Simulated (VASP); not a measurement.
# BaAlGe (P-6m2) in VASP: notebook

BaAlGe is run at these levels: PBEsol, LDA; tasks: single point.

Program: VASP 6.6.1. These are calculated values, not measurements. Logs are shortened: lines on timing, memory, paths and dates and some standing lists are left out, and cuts for length are marked.

### 1 The cell of the first run

Symmetry: P-6m2, No. 187, hexagonal system. Conventional cell: a = 4.313 Å, b = 4.313 Å, c = 5.102 Å, α = 90.00°, β = 90.00°, γ = 120.00°. Ba (site symmetry -6m2) has 6 Al at 3.57 Å and 6 Ge at 3.57 Å and 6 Ba at 4.31 Å within 4.7 Å. Al (site symmetry -6m2) has 3 Ge at 2.49 Å within 3.3 Å. Within 3.3 Å of Ge (site symmetry -6m2) lie 3 Al at 2.49 Å.

### 2 Single point, PBEsol (strained)

Input file INCAR:

```
ALGO = Normal ; EDIFF = 1E-7
ENCUT = 520 ; GGA = PS
ISIF = 2 ; ISMEAR = 0
LASPH = T ; LCHARG = F
LREAL = F ; LWAVE = F
NBANDS = 20 ; NELM = 100
PREC = Accurate ; SIGMA = 0.1
```

Input file KPOINTS:

```
k-points
0
Gamma
  12 12 8
```

Input file POSCAR:

```
BaAlGe
1.0
    4.3133996975      0.0000000000      0.0000000000
   -2.1566998487      3.7355137146      0.0000000000
    0.0000000000      0.0000000000      5.1022486071
Ba Al Ge
1 1 1
Direct
    0.0000000000      0.0000000000      0.0000000000
    0.6666666700      0.3333333300      0.5000000000
    0.3333333300      0.6666666700      0.5000000000
```

Potentials or basis: VASP PAW PBE potentials, release 64 (Ba_sv, Al, Ge_d).

Run with:

```sh
$ cat potpaw_PBE.64/Ba_sv/POTCAR potpaw_PBE.64/Al/POTCAR potpaw_PBE.64/Ge_d/POTCAR > POTCAR
$ mpirun -np 1 vasp_std > vasp.out
```

OUTCAR:

```text
EDIFF = 1E-7
   ENCUT = 520
   GGA = PS
   ISIF = 2
   ISMEAR = 0
   LASPH = T
   LREAL = F
   NELM = 100
   PREC = Accurate

 ion  position               nearest neighbor table
   1  0.000  0.000  0.000-   2 3.57   3 3.57   2 3.57   3 3.57   3 3.57   3 3.57   2 3.57   2 3.57
                             2 3.57   2 3.57   3 3.57   3 3.57
   2  0.667  0.333  0.500-   3 2.49   3 2.49   3 2.49   1 3.57   1 3.57   1 3.57   1 3.57   1 3.57
                             1 3.57
   3  0.333  0.667  0.500-   2 2.49   2 2.49   2 2.49   1 3.57   1 3.57   1 3.57   1 3.57   1 3.57
                             1 3.57

  LATTYP: Found a hexagonal cell.
 ALAT       =     4.3133996975
 C/A-ratio  =     1.1828833322

  Lattice vectors:

 A1 = (   4.3133996975,   0.0000000000,   0.0000000000)
 A2 = (  -2.1566998487,   3.7355137146,   0.0000000000)
 A3 = (   0.0000000000,   0.0000000000,   5.1022486071)

Analysis of symmetry for initial positions (statically):
=====================================================================
 Subroutine PRICEL returns:
 Original cell was already a primitive cell.

 Routine SETGRP: Setting up the symmetry group for a
 hexagonal supercell.

 Subroutine GETGRP returns: Found 12 space group operations
 (whereof 12 operations were pure point group operations)
 out of a pool of 24 trial point group operations.

The static configuration has the point symmetry D_3h.

Analysis of symmetry for dynamics (positions and initial velocities):
=====================================================================
 Subroutine PRICEL returns:
 Original cell was already a primitive cell.

 Routine SETGRP: Setting up the symmetry group for a
 hexagonal supercell.

 Subroutine GETGRP returns: Found 12 space group operations
 (whereof 12 operations were pure point group operations)
 out of a pool of 24 trial point group operations.

The dynamic configuration has the point symmetry D_3h.

 Subroutine INISYM returns: Found 12 space group operations
 (whereof 12 operations are pure point group operations),
 and found     1 'primitive' translations

----------------------------------------------------------------------------------------

                                     Primitive cell

  volume of cell :      82.2113

  direct lattice vectors                    reciprocal lattice vectors
     4.313399698  0.000000000  0.000000000     0.231835691  0.133850399  0.000000000
    -2.156699849  3.735513715  0.000000000     0.000000000  0.267700797  0.000000000
     0.000000000  0.000000000  5.102248607     0.000000000  0.000000000  0.195992018

  length of vectors
     4.313399698  4.313399697  5.102248607     0.267700797  0.267700797  0.195992018

  position of ions in fractional coordinates (direct lattice)
     0.000000000  0.000000000  0.000000000
     0.666666670  0.333333330  0.500000000
     0.333333330  0.666666670  0.500000000

  ion indices of the primitive-cell ions
   primitive index   ion index
                 1           1
                 2           2
                 3           3

----------------------------------------------------------------------------------------

 KPOINTS: k-points

Automatic generation of k-mesh.
 Grid dimensions read from file:
 generate k-points for:   12   12    8

 Generating k-lattice:

  Cartesian coordinates                     Fractional coordinates (reciprocal lattice)
     0.019319641  0.011154200  0.000000000     0.083333333  0.000000000  0.000000000
     0.000000000  0.022308400  0.000000000     0.000000000  0.083333333  0.000000000
     0.000000000  0.000000000  0.024499002     0.000000000  0.000000000  0.125000000

  Length of vectors
     0.022308400  0.022308400  0.024499002

  Shift w.r.t. Gamma in fractional coordinates (k-lattice)
     0.000000000  0.000000000  0.000000000

 Subroutine IBZKPT returns following result:
 ===========================================

 Found     95 irreducible k-points:

 Following reciprocal coordinates:
            Coordinates               Weight
  0.000000  0.000000  0.000000      1.000000
  0.083333 -0.000000  0.000000      6.000000
  0.166667 -0.000000  0.000000      6.000000
  0.250000 -0.000000  0.000000      6.000000
  0.333333 -0.000000  0.000000      6.000000
  0.416667 -0.000000  0.000000      6.000000
[... 16 lines left out ...]
  0.250000 -0.000000  0.125000     12.000000
  0.333333 -0.000000  0.125000     12.000000
 [... further k-points ...]
   k-points           NKPTS =     95   k-points in BZ     NKDIM =     95   number of bands    NBANDS=     20
   number of dos      NEDOS =    301   number of ions     NIONS =      3
   total plane-waves  NPLWV =  40960
   dimension x,y,z NGX =    32 NGY =   32 NGZ =   40
   dimension x,y,z NGXF=    64 NGYF=   64 NGZF=   80
   ions per type =               1   1   1
   NGX,Y,Z   is equivalent  to a cutoff of  12.33, 12.33, 13.03 a.u.
   NGXF,Y,Z  is equivalent  to a cutoff of  24.67, 24.67, 26.07 a.u.
 SYSTEM =  unknown system
   PREC   = accura    normal or accurate (medium, high low for compatibility)
   ISTART =      0    job   : 0-new  1-cont  2-samecut
   ICHARG =      2    charge: 1-file 2-atom 10-const
   ISPIN  =      1    spin polarized calculation?
   LNONCOLLINEAR =      F non collinear calculations
   LSORBIT =      F    spin-orbit coupling
   LASPH  =      T    aspherical Exc in radial PAW
   ENCUT  =  520.0 eV  38.22 Ry    6.18 a.u.   8.02  8.02  9.49*2*pi/ulx,y,z
   NELM   =    100;   NELMIN=  2; NELMDL= -5     # of ELM steps
   EDIFF  = 0.1E-06   stopping-criterion for ELM
   LREAL  =      F    real-space projection
   EDIFFG = 0.1E-05   stopping-criterion for IOM
   NSW    =      0    number of steps for IOM
   IBRION =     -1    ionic relax: 0-MD 1-quasi-New 2-CG
   NFREE  =      0    steps in history (QN), initial steepest desc. (CG)
   ISIF   =      2    stress and relaxation
   ISYM   =      2    0-nonsym 1-usesym 2-fastsym
   POTIM  = 0.5000    time-step for ionic-motion
   TEBEG  =    0.0;   TEEND  =   0.0 temperature during run
   PSTRESS=    0.0 pullay stress
   NELECT =      27.0000    total number of electrons
   NUPDOWN=      -1.0000    fix difference up-down
   EMIN   =  10.00;   EMAX   =-10.00  energy-range for DOS
   EFERMI =   0.00;   METHOD = LEGACY
   ISMEAR =     0;   SIGMA  =   0.10  broadening in eV -4-tet -1-fermi 0-gaus
   EFERMI_NEDOS =   21; number of points for ismear=-14 and -15
   IALGO  =     38    algorithm
   IMIX   =      4    mixing-type and parameters
     AMIX     =   0.40;   BMIX     =  1.00
     AMIX_MAG =   1.60;   BMIX_MAG =  1.00
  volume/ion in A,a.u.               =      27.40       184.93
  Fermi-wavevector in a.u.,A,eV,Ry     =   1.129498  2.134442 17.357852  1.275766
  Thomas-Fermi vector in A             =   2.266192
   LORBIT       =      0    0 simple, 1 ext, 2 COOP (PROOUT), +10 PAW based schemes
   GGA     = PS    functional components
   LHFCALC =     F    Hartree Fock is set to
   AEXX    =    0.0000 exact exchange contribution
   IVDW    =     0    specifies the selected vdW correction
   LEPSILON=     F    determine dielectric tensor
   LRPA    =     F    only Hartree local field effects (RPA)
 non-spin polarized calculation
 Gauss-broadening in eV      SIGMA  =   0.10
  energy-cutoff  :      520.00
  volume of cell :       82.21
 maximum number of plane-waves:      2244
   NGX = 17   NGY = 17   NGZ = 19

 number of electron      27.0000000 magnetization

 Free energy of the ion-electron system (eV)
  ---------------------------------------------------
  ext. energy  EPLUGINS =         0.00000000
  ---------------------------------------------------
  free energy    TOTEN  =       -12.64033307 eV

  energy without entropy =      -12.63351825  energy(sigma->0) =      -12.63692566

 E-fermi :   4.1744     XC(G=0):  -9.5216

 val. band max:        4.1723954963   @ k =   0.1667  -0.0000   0.0000
 cond. band min:       4.1765886595   @ k =   0.0000   0.0000   0.1250
 fundamental gap:      0.0041931632
 Fermi energy:         4.1744458504

 k-point     1 :       0.0000    0.0000    0.0000
  band No.  band energies     occupation
      1     -23.5413      2.00000
      2     -19.9182      2.00000
      3     -19.9182      2.00000
      4     -19.8928      2.00000
      5     -19.8847      2.00000
      6     -19.8847      2.00000
[... 12 lines left out ...]
     19       8.1478      0.00000
     20       8.2550      0.00000

 k-point     2 :       0.0833   -0.0000    0.0000
  band No.  band energies     occupation
      1     -23.5382      2.00000
      2     -19.9183      2.00000
      3     -19.9180      2.00000
      4     -19.8926      2.00000
      5     -19.8848      2.00000
      6     -19.8847      2.00000
[... 12 lines left out ...]
     19       8.0823      0.00000
     20       8.1706      0.00000

 k-point     3 :       0.1667   -0.0000    0.0000
  band No.  band energies     occupation
      1     -23.5295      2.00000
      2     -19.9183      2.00000
      3     -19.9174      2.00000
      4     -19.8922      2.00000
      5     -19.8851      2.00000
      6     -19.8848      2.00000
[... 12 lines left out ...]
     19       7.7529      0.00000
     20       7.9894      0.00000

 k-point     4 :       0.2500   -0.0000    0.0000
  band No.  band energies     occupation
      1     -23.5175      2.00000
      2     -19.9184      2.00000
      3     -19.9166      2.00000
      4     -19.8917      2.00000
      5     -19.8855      2.00000
      6     -19.8849      2.00000
[... 12 lines left out ...]
     19       7.8327      0.00000
     20       8.5568      0.00000

 k-point     5 :       0.3333   -0.0000    0.0000
  band No.  band energies     occupation
      1     -23.5056      2.00000
      2     -19.9186      2.00000
      3     -19.9157      2.00000
      4     -19.8911      2.00000
      5     -19.8858      2.00000
      6     -19.8850      2.00000
[... 12 lines left out ...]
     19       8.5031      0.00000
     20       9.8272      0.00000

 k-point     6 :       0.4167   -0.0000    0.0000
  band No.  band energies     occupation
      1     -23.4968      2.00000
      2     -19.9186      2.00000
      3     -19.9151      2.00000
      4     -19.8907      2.00000
      5     -19.8861      2.00000
      6     -19.8850      2.00000
[... 12 lines left out ...]
     19       9.2189      0.00000
     20      10.3851      0.00000

 k-point     7 :       0.5000   -0.0000    0.0000
  band No.  band energies     occupation
      1     -23.4935      2.00000
      2     -19.9187      2.00000
      3     -19.9149      2.00000
      4     -19.8905      2.00000
      5     -19.8862      2.00000
      6     -19.8851      2.00000
[... 12 lines left out ...]
     19       9.5849      0.00000
     20      10.0451      0.00000
[... 277 lines left out ...]
 k-point    20 :       0.0000    0.0000    0.1250
  band No.  band energies     occupation
      1     -23.5406      2.00000
      2     -19.9182      2.00000
      3     -19.9182      2.00000
      4     -19.8927      2.00000
      5     -19.8847      2.00000
      6     -19.8847      2.00000
[... 12 lines left out ...]
     19       7.7893      0.00000
     20       8.9519      0.00000

 k-point    21 :       0.0833   -0.0000    0.1250
  band No.  band energies     occupation
      1     -23.5375      2.00000
      2     -19.9183      2.00000
      3     -19.9180      2.00000
      4     -19.8926      2.00000
      5     -19.8848      2.00000
      6     -19.8848      2.00000
[... 12 lines left out ...]
     19       7.9898      0.00000
     20       8.5205      0.00000

 k-point    22 :       0.1667   -0.0000    0.1250
  band No.  band energies     occupation
      1     -23.5288      2.00000
      2     -19.9183      2.00000
      3     -19.9174      2.00000
      4     -19.8922      2.00000
      5     -19.8851      2.00000
      6     -19.8848      2.00000
[... 12 lines left out ...]
     19       8.2756      0.00000
     20       8.2838      0.00000

 k-point    23 :       0.2500   -0.0000    0.1250
  band No.  band energies     occupation
      1     -23.5170      2.00000
      2     -19.9185      2.00000
      3     -19.9166      2.00000
      4     -19.8916      2.00000
      5     -19.8854      2.00000
      6     -19.8849      2.00000
[... 12 lines left out ...]
     19       8.3602      0.00000
     20       8.5021      0.00000

 k-point    24 :       0.3333   -0.0000    0.1250
  band No.  band energies     occupation
      1     -23.5051      2.00000
      2     -19.9186      2.00000
      3     -19.9157      2.00000
      4     -19.8911      2.00000
      5     -19.8857      2.00000
      6     -19.8850      2.00000
[... 12 lines left out ...]
     19       8.7112      0.00000
     20       9.4870      0.00000

 [... further k-points ...]
[... 5 lines left out ...]
  --------------------------------------------------------------------------------------
  -------------------------------------------------------------------------------------
  Total        0.3976636      0.3976636      0.0420835      0.0000000      0.0000000      0.0000000
  in kB        7.7498766      7.7498766      0.8201451      0.0000000      0.0000000      0.0000000
  external PRESSURE =       5.4399661 kB  Pullay stress =       0.0000000 kB

 VOLUME and BASIS-vectors are now :
 -----------------------------------------------------------------------------
  energy-cutoff  :      520.00
  volume of cell :       82.21
      direct lattice vectors                 reciprocal lattice vectors
     4.313399698  0.000000000  0.000000000     0.231835691  0.133850399  0.000000000
    -2.156699849  3.735513715  0.000000000     0.000000000  0.267700797  0.000000000
     0.000000000  0.000000000  5.102248607     0.000000000  0.000000000  0.195992018

 POSITION                                       TOTAL-FORCE (eV/Angst)
 -----------------------------------------------------------------------------------
      0.00000      0.00000      0.00000        -0.000000     -0.000000      0.000000
      2.15670      1.24517      2.55112         0.000000     -0.000000      0.000000
     -0.00000      2.49034      2.55112         0.000000      0.000000      0.000000
 -----------------------------------------------------------------------------------
    total drift:                                0.000018     -0.000010     -0.000000

  FREE ENERGIE OF THE ION-ELECTRON SYSTEM (eV)
  ---------------------------------------------------
  free  energy   TOTEN  =       -12.6403330713 eV

  energy  without entropy=      -12.6335182473  energy(sigma->0) =      -12.63692566
```

Wall time 62 s (1 thread of Intel Xeon Platinum 8488C (Sapphire Rapids), shared host); peak memory 0.32 GiB.

What came out:

* Free energy: -12.6403 eV
* Pressure: 0.5 GPa
* Band gap on the k mesh: zero (an odd number of electrons rules out a gap without spin polarisation)

Stress tensor (GPa, compression positive):
```
0.77 0.00 0.00
0.00 0.77 0.00
0.00 0.00 0.08
```

Caveat: the cell differs from its parent crystal (strained); the PAW data sets were made with another functional, which shifts forces and pressure a little; spin-orbit coupling is left out, which moves the levels of the heavy elements.

### 3 Single point, LDA (strained)

Input file INCAR:

```
SYSTEM = BaAlGe
PREC = Accurate
ENCUT = 520
EDIFF = 1E-6
ISMEAR = 0
SIGMA = 0.1
LREAL = .FALSE.
LASPH = .TRUE.
NELM = 100
ALGO = Normal
ISIF = 2
LWAVE = .FALSE.
LCHARG = .FALSE.
GGA = CA
NBANDS = 20
```

Input file KPOINTS:

```
Automatic mesh
0
G
  12 12 8
  0 0 0
```

Input file POSCAR:

```
BaAlGe
1.0
    4.1826035634      0.0000000000      0.0000000000
   -2.0913017817      3.6222409398      0.0000000000
    0.0000000000      0.0000000000      5.1804037283
Ba Al Ge
1 1 1
Direct
    0.0000000000      0.0000000000      0.0000000000
    0.6666666700      0.3333333300      0.5000000000
    0.3333333300      0.6666666700      0.5000000000
```

Potentials or basis: VASP PAW LDA potentials, release 64 (Ba_sv, Al, Ge_d).

Run with:

```sh
$ cat potpaw_LDA.64/Ba_sv/POTCAR potpaw_LDA.64/Al/POTCAR potpaw_LDA.64/Ge_d/POTCAR > POTCAR
$ mpirun -np 1 vasp_std > vasp.out
```

It took 54 s on 1 thread of Intel Xeon Platinum 8488C (Sapphire Rapids), shared host; peak memory 0.29 GiB.

It converged, with:

```yaml
Free_energy: -13.1411 eV
Pressure: 2.3 GPa
Band_gap_on_the_k_mesh: zero (an odd number of electrons rules out a gap without spin polarisation)
```

Stress tensor (GPa, compression positive):
```
 3.79  0.00  0.00
 0.00  3.79  0.00
 0.00  0.00 -0.83
```

Levels at points of the mesh, in eV from the Fermi level:
| k point | band 11 | band 12 | band 13 | band 14 | band 15 | band 16 | band 17 | band 18 |
| --- | --- | --- | --- | --- | --- | --- | --- | --- |
| (0.00, 0.00, 0.00) | -1.49 | -0.99 | -0.99 | -0.60 | 0.89 | 3.06 | 3.06 | 4.05 |
| (0.50, 0.00, 0.00) | -5.79 | -1.97 | -1.81 | -0.53 | 1.48 | 2.28 | 2.85 | 4.30 |
| (0.00, 0.00, 0.50) | -3.65 | -0.70 | -0.70 | 1.33 | 1.79 | 1.83 | 1.83 | 2.29 |
| (0.50, 0.00, 0.50) | -5.37 | -2.32 | -1.50 | -0.42 | 1.22 | 3.02 | 4.00 | 5.43 |

Caveat: the cell differs from its parent crystal (strained); spin-orbit coupling is left out, which moves the levels of the heavy elements.
